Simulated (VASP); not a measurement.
# CsEuCl3 (P4mm) in VASP: a series of runs

The runs below take CsEuCl3 through single point, with LDA+U.

The COD entry that gives the cell may itself be a prediction, so a difference from it is no test against experiment.

Program: VASP 6.6.1. These are calculated values, not measurements. Logs are shortened: lines on timing, memory, paths and dates and some standing lists are left out, and cuts for length are marked.

## Step 1: The crystal as given

Symmetry: P4mm, No. 99, tetragonal system. Conventional cell: a = 5.588 Å, b = 5.588 Å, c = 5.619 Å, α = 90.00°, β = 90.00°, γ = 90.00°. Cs (site symmetry 4mm) has 12 Cl at 3.95 to 3.96 Å as nearest neighbours. Around Eu (site symmetry 4mm) lie 5 Cl at 2.60 to 2.79 Å. Cl (site symmetry 4mm) is surrounded by 1 Eu at 2.60 Å. Cl (site symmetry 2mm) is surrounded by 2 Eu at 2.79 Å.

Measurements of this composition are mostly on another form, of space group No. 127.

## Step 2: Single point, LDA+U, collinear spin, typed start

The input, INCAR:

```
SYSTEM = CsEuCl3
PREC = Accurate
ENCUT = 520
EDIFF = 1E-7
ISMEAR = 0
SIGMA = 0.05
LREAL = .False.
LASPH = .True.
NELM = 150
ALGO = Normal
ISIF = 2
LWAVE = .False.
LCHARG = .False.
ISPIN = 2
MAGMOM = 0 7 0 0 0
LORBIT = 11
LMAXMIX = 6
LDAU = .True.
LDAUTYPE = 2
LDAUL = -1 3 -1
LDAUU = 0 5 0
LDAUJ = 0 0 0
LDAUPRINT = 1
GGA = CA
NBANDS = 36
```

The input, KPOINTS:

```
Automatic mesh
0
Gamma
  4 4 4
  0 0 0
```

The input, POSCAR:

```
CsEuCl3
1.0
    5.5880004700      0.0000000000      0.0000000000
    0.0000000000      5.5880004700      0.0000000000
    0.0000000000      0.0000000000      5.6190004700
Cs Eu Cl
1 1 3
Direct
    0.0000000000      0.0000000000      0.0000000000
    0.5000000000      0.5000000000      0.5120000000
    0.5000000000      0.5000000000      0.9740000000
    0.0000000000      0.5000000000      0.5000000000
    0.5000000000      0.0000000000      0.5000000000
```

Potentials or basis: VASP PAW PBE potentials, release 64 (Cs_sv, Eu, Cl).

Launch:

```bash
$ cat potpaw_PBE.64/Cs_sv/POTCAR potpaw_PBE.64/Eu/POTCAR potpaw_PBE.64/Cl/POTCAR > POTCAR
$ mpirun -np 1 vasp_std > vasp.out
```

OUTCAR:

```text
SYSTEM = CsEuCl3
   PREC = Accurate
   ENCUT = 520
   EDIFF = 1E-7
   ISMEAR = 0
   LREAL = .False.
   LASPH = .True.
   NELM = 150
   ISIF = 2
   ISPIN = 2
   LORBIT = 11
   GGA = CA

 ion  position               nearest neighbor table
   1  0.000  0.000  0.000-
   2  0.500  0.500  0.512-   3 2.60   4 2.79   5 2.79   5 2.79   4 2.79   3 3.02
   3  0.500  0.500  0.974-   2 2.60   2 3.02
   4  0.000  0.500  0.500-   2 2.79   2 2.79
   5  0.500  0.000  0.500-   2 2.79   2 2.79

  LATTYP: Found a simple tetragonal cell.
 ALAT       =     5.5880004700
 C/A-ratio  =     1.0055476015

  Lattice vectors:

 A1 = (   5.5880004700,   0.0000000000,   0.0000000000)
 A2 = (   0.0000000000,   5.5880004700,   0.0000000000)
 A3 = (   0.0000000000,   0.0000000000,   5.6190004700)

Analysis of symmetry for initial positions (statically):
=====================================================================
 Subroutine PRICEL returns:
 Original cell was already a primitive cell.

 Routine SETGRP: Setting up the symmetry group for a
 simple tetragonal supercell.

 Subroutine GETGRP returns: Found  8 space group operations
 (whereof  8 operations were pure point group operations)
 out of a pool of 16 trial point group operations.

The static configuration has the point symmetry C_4v.

Analysis of symmetry for dynamics (positions and initial velocities):
=====================================================================
 Subroutine PRICEL returns:
 Original cell was already a primitive cell.

 Routine SETGRP: Setting up the symmetry group for a
 simple tetragonal supercell.

 Subroutine GETGRP returns: Found  8 space group operations
 (whereof  8 operations were pure point group operations)
 out of a pool of 16 trial point group operations.

The dynamic configuration has the point symmetry C_4v.

Analysis of structural, dynamic, and magnetic symmetry:
=====================================================================
 Subroutine PRICEL returns:
[... 189 lines left out ...]
  o =  0.9776  v =  0.0000 -0.0000  0.0000  0.0000 -0.6669 -0.0000  0.7452  0.0000  0.0000  0.0000  0.0000  0.0000  0.0000  0.0000      0.0000  0.0000  0.0000  0.0000  0.0000  0.0000  0.0000  0.0000  0.0000  0.0000  0.0000  0.0000  0.0000  0.0000
  o =  0.9776  v = -0.7452  0.0000 -0.6669 -0.0000 -0.0000 -0.0000  0.0000  0.0000  0.0000  0.0000  0.0000  0.0000  0.0000  0.0000      0.0000  0.0000  0.0000  0.0000  0.0000  0.0000  0.0000  0.0000  0.0000  0.0000  0.0000  0.0000  0.0000  0.0000

 number of electron      46.9999990 magnetization       6.9999994

 Free energy of the ion-electron system (eV)
  ---------------------------------------------------
  ext. energy  EPLUGINS =         0.00000000
  ---------------------------------------------------
  free energy    TOTEN  =       -29.79880288 eV

  energy without entropy =      -29.79880288  energy(sigma->0) =      -29.79880288

 E-fermi :   1.8936     XC(G=0):  -8.3414

 val. band max:        1.5388903706   @ k =   0.0000   0.0000   0.0000
 cond. band min:       3.2964222364   @ k =   0.0000   0.0000   0.0000
 fundamental gap:      1.7575318658
 Fermi energy:         1.8936276737

 spin component 1

 k-point     1 :       0.0000    0.0000    0.0000
  band No.  band energies     occupation
      1     -37.9113      1.00000
      2     -20.5421      1.00000
      3     -17.2511      1.00000
      4     -17.1449      1.00000
      5     -17.1449      1.00000
      6     -13.9224      1.00000
[... 673 lines left out ...]
     34       6.5054      0.00000
     35       7.3585      0.00000
 Fermi energy:         1.8936276737

 spin component 2

 k-point     1 :       0.0000    0.0000    0.0000
  band No.  band energies     occupation
      1     -35.0714      1.00000
      2     -20.5417      1.00000
      3     -15.3287      1.00000
      4     -15.1018      1.00000
      5     -15.1018      1.00000
      6     -13.8930      1.00000
[... 673 lines left out ...]
     34       9.1682      0.00000
     35       9.1697      0.00000
 [bands above 35 left out]

------------------------ aborting loop because EDIFF is reached ----------------------------------------

  FORCE on cell =-STRESS in cart. coord.  units (eV):
  Direction    XX          YY          ZZ          XY          YZ          ZX
  --------------------------------------------------------------------------------------
  -------------------------------------------------------------------------------------
  Total       -1.6496842     -1.6496842     -0.5254288      0.0000000      0.0000000      0.0000000
  in kB      -15.0639709    -15.0639709     -4.7979150      0.0000000      0.0000000      0.0000000
  external PRESSURE =     -11.6419522 kB  Pullay stress =       0.0000000 kB

 VOLUME and BASIS-vectors are now :
 -----------------------------------------------------------------------------
  energy-cutoff  :      520.00
  volume of cell :      175.46
      direct lattice vectors                 reciprocal lattice vectors
     5.588000470  0.000000000  0.000000000     0.178954888  0.000000000  0.000000000
     0.000000000  5.588000470  0.000000000     0.000000000  0.178954888  0.000000000
     0.000000000  0.000000000  5.619000470     0.000000000  0.000000000  0.177967595

 POSITION                                       TOTAL-FORCE (eV/Angst)
 -----------------------------------------------------------------------------------
      0.00000      0.00000      0.00000         0.000000      0.000000     -0.007862
      2.79400      2.79400      2.87693         0.000000     -0.000000     -1.045133
      2.79400      2.79400      5.47291        -0.000000     -0.000000      1.179537
      0.00000      2.79400      2.80950         0.000000      0.000000     -0.063271
      2.79400      0.00000      2.80950         0.000000      0.000000     -0.063271
 -----------------------------------------------------------------------------------
    total drift:                                0.000000     -0.000000     -0.000170

  FREE ENERGIE OF THE ION-ELECTRON SYSTEM (eV)
  ---------------------------------------------------
  free  energy   TOTEN  =       -29.7988028828 eV

  energy  without entropy=      -29.7988028828  energy(sigma->0) =      -29.79880288

 total charge

# of ion       s       p       d       f       tot
--------------------------------------------------
    1        1.880   4.665   0.013   0.000   6.558
    2        2.023   5.738   0.263   6.848  14.872
    3        1.577   3.516   0.000   0.000   5.093
    4        1.575   3.511   0.000   0.000   5.086
    5        1.575   3.511   0.000   0.000   5.086
--------------------------------------------------
tot          8.630  20.940   0.276   6.848  36.695

 magnetization (x)

# of ion       s       p       d       f       tot
--------------------------------------------------
    1        0.000   0.000   0.000   0.000   0.000
    2       -0.010  -0.092   0.032   6.814   6.744
    3       -0.001  -0.015   0.000   0.000  -0.016
    4       -0.001  -0.014   0.000   0.000  -0.016
    5       -0.001  -0.014   0.000   0.000  -0.016
--------------------------------------------------
tot         -0.014  -0.135   0.032   6.814   6.697
```

OSZICAR:

```text
N       E                     dE             d eps       ncg     rms          rms(c)
DAV:   1     0.403719390891E+03    0.40372E+03   -0.18765E+04  3844   0.377E+03
[... 11 lines left out ...]
DAV:  13    -0.297989664601E+02    0.26238E-03   -0.68176E-04  4656   0.117E-01    0.370E-01
DAV:  14    -0.297988449743E+02    0.12149E-03   -0.22390E-04  4704   0.144E-01    0.177E-01
DAV:  15    -0.297988130297E+02    0.31945E-04   -0.85829E-05  4424   0.447E-02    0.120E-01
DAV:  16    -0.297988023685E+02    0.10661E-04   -0.38164E-05  4296   0.352E-02    0.506E-02
DAV:  17    -0.297988027905E+02   -0.42199E-06   -0.97722E-06  4560   0.216E-02    0.126E-02
DAV:  18    -0.297988028152E+02   -0.24625E-07   -0.33234E-06  4536   0.907E-03    0.894E-03
DAV:  19    -0.297988028828E+02   -0.67630E-07   -0.96838E-07  3416   0.508E-03
   1 F= -.29798803E+02 E0= -.29798803E+02  d E =-.899001E-25  mag=     7.0000
```

stdout:

```text
POSCAR found type information on POSCAR CsEuCl
 POSCAR found :  3 types and       5 ions
 scaLAPACK will be used
 -----------------------------------------------------------------------------
|                                                                             |
|                                                                             |
|     You enforced a specific xc type in the INCAR file but a different       |
|     I HOPE YOU KNOW WHAT YOU ARE DOING!                                     |
|                                                                             |
 -----------------------------------------------------------------------------

 LDA part: xc-table for (Slater(with rela. corr.)+CA(PZ))
 , standard interpolation
 POSCAR, INCAR and KPOINTS ok, starting setup
 FFT: planning ... GRIDC
 FFT: planning ... GRID_SOFT
 FFT: planning ... GRID
 WAVECAR not read
 entering main loop
```

Wall time 5.2 min (1 thread of Intel Xeon 6975P-C (Granite Rapids), shared host); peak memory 0.34 GiB.

Results:

```yaml
Free_energy: -29.7988 eV
Pressure: -1.2 GPa
Largest_force: 1.180 eV/Å
Band_gap_on_the_k_mesh: 1.76 eV, direct
Net_moment: 7.00 μB per cell
Site_moments: Cs +0.00; Eu +6.74; Cl -0.02 μB
Valence_electrons_inside_the_program's_atomic_spheres: Cs 6.56; Eu 14.87; Cl 5.09
```

Forces in eV/Å, atoms in the order of the input:
```
Cs   0.000  0.000 -0.008
Eu   0.000  0.000 -1.045
Cl   0.000  0.000  1.180
Cl   0.000  0.000 -0.063
Cl   0.000  0.000 -0.063
```

Stress tensor (GPa, compression positive):
```
-1.51  0.00  0.00
 0.00 -1.51  0.00
 0.00  0.00 -0.48
```

Levels at points of the mesh, in eV from the valence-band top:
Spin up:
```tsv
k point	band 25	band 26	band 27	band 28	band 29	band 30
(0.00, 0.00, 0.00)	0.00	0.00	0.00	1.76	2.30	2.34
(0.50, 0.00, 0.00)	-0.14	-0.04	-0.03	2.60	3.37	3.60
(0.50, 0.50, 0.00)	-0.15	-0.15	-0.11	3.67	3.67	3.84
(0.00, 0.00, 0.50)	-0.14	-0.03	-0.03	2.57	3.40	3.64
(0.50, 0.00, 0.50)	-0.15	-0.15	-0.11	3.67	3.69	3.90
(0.50, 0.50, 0.50)	-0.23	-0.23	-0.21	3.60	3.64	3.64
```
Spin down:
| k point | band 16 | band 17 | band 18 | band 19 | band 20 | band 21 | band 22 | band 23 | band 24 | band 25 |
| --- | --- | --- | --- | --- | --- | --- | --- | --- | --- | --- |
| (0.00, 0.00, 0.00) | -3.45 | -3.41 | -3.13 | -3.12 | -3.12 | 1.81 | 2.70 | 2.73 | 2.73 | 3.14 |
| (0.50, 0.00, 0.00) | -3.67 | -3.64 | -3.50 | -3.24 | -3.22 | 3.10 | 3.41 | 3.82 | 4.06 | 4.25 |
| (0.50, 0.50, 0.00) | -3.82 | -3.51 | -3.51 | -3.44 | -2.96 | 4.04 | 4.13 | 4.13 | 4.62 | 4.82 |
| (0.00, 0.00, 0.50) | -3.69 | -3.69 | -3.54 | -3.19 | -3.19 | 3.07 | 3.40 | 3.85 | 4.10 | 4.27 |
| (0.50, 0.00, 0.50) | -3.74 | -3.53 | -3.53 | -3.44 | -2.99 | 4.06 | 4.13 | 4.16 | 4.58 | 4.78 |
| (0.50, 0.50, 0.50) | -4.22 | -4.20 | -2.98 | -2.98 | -2.95 | 3.60 | 3.62 | 3.62 | 3.89 | 5.66 |

Eigenvalues of the final occupation matrices:
```csv
site,spin,trace,eigenvalues
site 2 f,1,6.84,0.98 0.98 0.98 0.98 0.98 0.98 0.98
site 2 f,2,0.02,0.00 0.00 0.00 0.00 0.00 0.00 0.01
```

Caveat: the PAW data sets were made with another functional, which shifts forces and pressure a little; spin-orbit coupling is left out, which moves the levels of the heavy elements; a cell with one magnetic atom can't hold antiferromagnetic order, which such compounds often take. The state reached can hang on the start; a lower one may exist.

## Step 3: Single point, LDA+U, collinear spin, twin_end start

The input, INCAR:

```
ALGO = Normal ; EDIFF = 1E-7
ENCUT = 520 ; GGA = CA
ISIF = 2 ; ISMEAR = 0
ISPIN = 2 ; LASPH = T
LCHARG = F ; LDAU = T
LDAUJ = 0 0 0 ; LDAUL = -1 3 -1
LDAUPRINT = 1 ; LDAUTYPE = 2
LDAUU = 0 5 0 ; LMAXMIX = 6
LORBIT = 11 ; LREAL = F
LWAVE = F ; MAGMOM = 0 7.43 -0.01 -0.01 -0.01
NBANDS = 36 ; NELM = 150
PREC = Accurate ; SIGMA = 0.05
```

The input, KPOINTS:

```
k-points
0
Gamma
  4 4 4
```

POSCAR is that of step 2.

Potentials or basis: VASP PAW PBE potentials, release 64 (Cs_sv, Eu, Cl).

Launch:

```bash
$ cat potpaw_PBE.64/Cs_sv/POTCAR potpaw_PBE.64/Eu/POTCAR potpaw_PBE.64/Cl/POTCAR > POTCAR
$ mpirun -np 1 vasp_std > vasp.out
```

Wall time 5.1 min (1 thread of Intel Xeon 6975P-C (Granite Rapids), shared host); peak memory 0.34 GiB.

It converged, with:

* Free energy: -29.7988 eV
* Pressure: -1.2 GPa
* Largest force: 1.179 eV/Å
* Band gap on the k mesh: 1.76 eV, direct
* Net moment: 7.00 μB per cell
* Site moments: Cs +0.00; Eu +6.74; Cl -0.02 μB
* Valence electrons inside the program's atomic spheres: Cs 6.56; Eu 14.87; Cl 5.09

Forces on the atoms (eV/Å):
```
Cs   0.000  0.000 -0.008
Eu   0.000  0.000 -1.045
Cl   0.000  0.000  1.179
Cl   0.000  0.000 -0.063
Cl   0.000  0.000 -0.063
```

Stress tensor (GPa, compression positive):
```
-1.51  0.00  0.00
 0.00 -1.51  0.00
 0.00  0.00 -0.48
```

Levels at points of the mesh, in eV from the valence-band top:
Spin up:
```
           k point  band 25  band 26  band 27  band 28  band 29  band 30
(0.00, 0.00, 0.00)     0.00     0.00     0.00     1.76     2.30     2.34
(0.50, 0.00, 0.00)    -0.14    -0.04    -0.03     2.60     3.37     3.60
(0.50, 0.50, 0.00)    -0.15    -0.15    -0.11     3.67     3.67     3.84
(0.00, 0.00, 0.50)    -0.14    -0.03    -0.03     2.57     3.40     3.64
(0.50, 0.00, 0.50)    -0.15    -0.15    -0.11     3.67     3.69     3.90
(0.50, 0.50, 0.50)    -0.23    -0.23    -0.21     3.60     3.64     3.64
```
Spin down:
```
           k point  band 16  band 17  band 18  band 19  band 20  band 21  band 22  band 23  band 24  band 25
(0.00, 0.00, 0.00)    -3.45    -3.41    -3.13    -3.12    -3.12     1.81     2.70     2.73     2.73     3.14
(0.50, 0.00, 0.00)    -3.67    -3.64    -3.50    -3.24    -3.22     3.10     3.41     3.82     4.06     4.25
(0.50, 0.50, 0.00)    -3.82    -3.51    -3.51    -3.44    -2.96     4.04     4.13     4.13     4.62     4.82
(0.00, 0.00, 0.50)    -3.69    -3.69    -3.54    -3.19    -3.19     3.07     3.40     3.85     4.10     4.27
(0.50, 0.00, 0.50)    -3.74    -3.53    -3.53    -3.44    -2.99     4.06     4.13     4.16     4.58     4.78
(0.50, 0.50, 0.50)    -4.22    -4.20    -2.98    -2.98    -2.95     3.60     3.62     3.62     3.89     5.66
```

Eigenvalues of the final occupation matrices:
| site | spin | trace | eigenvalues |
| --- | --- | --- | --- |
| site 2 f | 1 | 6.84 | 0.98 0.98 0.98 0.98 0.98 0.98 0.98 |
| site 2 f | 2 | 0.02 | 0.00 0.00 0.00 0.00 0.00 0.00 0.01 |

Caveat: the PAW data sets were made with another functional, which shifts forces and pressure a little; spin-orbit coupling is left out, which moves the levels of the heavy elements; a cell with one magnetic atom can't hold antiferromagnetic order, which such compounds often take. The state reached can hang on the start; a lower one may exist.

## Step 4: Single point, LDA+U, collinear spin, twin_end start

The input, INCAR:

```
SYSTEM = CsEuCl3
  PREC = Accurate
  ENCUT = 520
  EDIFF = 1E-6
  ISMEAR = 0
  SIGMA = 0.05
  LREAL = .False.
  LASPH = .True.
  NELM = 150
  ALGO = Normal
  ISIF = 2
  LWAVE = .False.
  LCHARG = .True.
  ISPIN = 2
  MAGMOM = 0 7.43 -0.01 -0.01 -0.01
  LORBIT = 11
  LMAXMIX = 6
  LDAU = .True.
  LDAUTYPE = 2
  LDAUL = -1 3 -1
  LDAUU = 0 5 0
  LDAUJ = 0 0 0
  LDAUPRINT = 1
  GGA = CA
  LELF = .True.
  LVHAR = .True.
  NBANDS = 36
```

The input, KPOINTS:

```
regular mesh
0
Gamma
  4 4 4
  0 0 0
```

POSCAR is that of step 3.

Launch:

```bash
$ cat potpaw_PBE.64/Cs_sv/POTCAR potpaw_PBE.64/Eu/POTCAR potpaw_PBE.64/Cl/POTCAR > POTCAR
$ mpirun -np 1 vasp_std > vasp.out
```

Run time: 3.9 min. Hardware: 1 thread of Intel Xeon 6975P-C (Granite Rapids), shared host; peak memory 0.35 GiB.

Results (log left out):

- Free energy: -29.7988 eV
- Pressure: -1.2 GPa
- Largest force: 1.180 eV/Å
- Band gap on the k mesh: 1.76 eV, direct
- Net moment: 7.00 μB per cell
- Site moments: Cs +0.00; Eu +6.74; Cl -0.02 μB
- Valence electrons inside the program's atomic spheres: Cs 6.56; Eu 14.87; Cl 5.09

Forces on the atoms (eV/Å):
```
Cs   0.000  0.000 -0.008
Eu   0.000  0.000 -1.045
Cl   0.000  0.000  1.180
Cl   0.000  0.000 -0.063
Cl   0.000  0.000 -0.063
```

Stress tensor (GPa, compression positive):
```
-1.50  0.00  0.00
 0.00 -1.50  0.00
 0.00  0.00 -0.47
```

Levels at points of the mesh, in eV from the valence-band top:
Spin up:
| k point | band 23 | band 24 | band 25 | band 26 | band 27 | band 28 | band 29 | band 30 | band 31 | band 32 |
| --- | --- | --- | --- | --- | --- | --- | --- | --- | --- | --- |
| (0.00, 0.00, 0.00) | -0.14 | -0.14 | 0.00 | 0.00 | 0.00 | 1.76 | 2.30 | 2.34 | 2.34 | 3.13 |
| (0.50, 0.00, 0.00) | -0.20 | -0.16 | -0.14 | -0.04 | -0.03 | 2.60 | 3.37 | 3.60 | 3.71 | 3.75 |
| (0.50, 0.50, 0.00) | -0.23 | -0.21 | -0.15 | -0.15 | -0.11 | 3.67 | 3.67 | 3.84 | 4.43 | 4.75 |
| (0.00, 0.00, 0.50) | -0.21 | -0.16 | -0.14 | -0.03 | -0.03 | 2.57 | 3.40 | 3.64 | 3.73 | 3.73 |
| (0.50, 0.00, 0.50) | -0.23 | -0.21 | -0.15 | -0.15 | -0.11 | 3.67 | 3.69 | 3.90 | 4.44 | 4.66 |
| (0.50, 0.50, 0.50) | -0.23 | -0.23 | -0.23 | -0.23 | -0.21 | 3.60 | 3.64 | 3.64 | 3.95 | 4.93 |
Spin down:
```
           k point  band 18  band 19  band 20  band 21  band 22  band 23
(0.00, 0.00, 0.00)    -3.13    -3.12    -3.12     1.81     2.70     2.73
(0.50, 0.00, 0.00)    -3.50    -3.24    -3.22     3.10     3.41     3.82
(0.50, 0.50, 0.00)    -3.51    -3.44    -2.96     4.04     4.13     4.13
(0.00, 0.00, 0.50)    -3.54    -3.19    -3.19     3.07     3.40     3.85
(0.50, 0.00, 0.50)    -3.53    -3.44    -2.99     4.06     4.13     4.16
(0.50, 0.50, 0.50)    -2.98    -2.98    -2.94     3.60     3.62     3.62
```

Eigenvalues of the final occupation matrices:
| site | spin | trace | eigenvalues |
| --- | --- | --- | --- |
| site 2 f | 1 | 6.84 | 0.98 0.98 0.98 0.98 0.98 0.98 0.98 |
| site 2 f | 2 | 0.02 | 0.00 0.00 0.00 0.00 0.00 0.00 0.01 |

Caveat: the PAW data sets were made with another functional, which shifts forces and pressure a little; spin-orbit coupling is left out, which moves the levels of the heavy elements; a cell with one magnetic atom can't hold antiferromagnetic order, which such compounds often take.
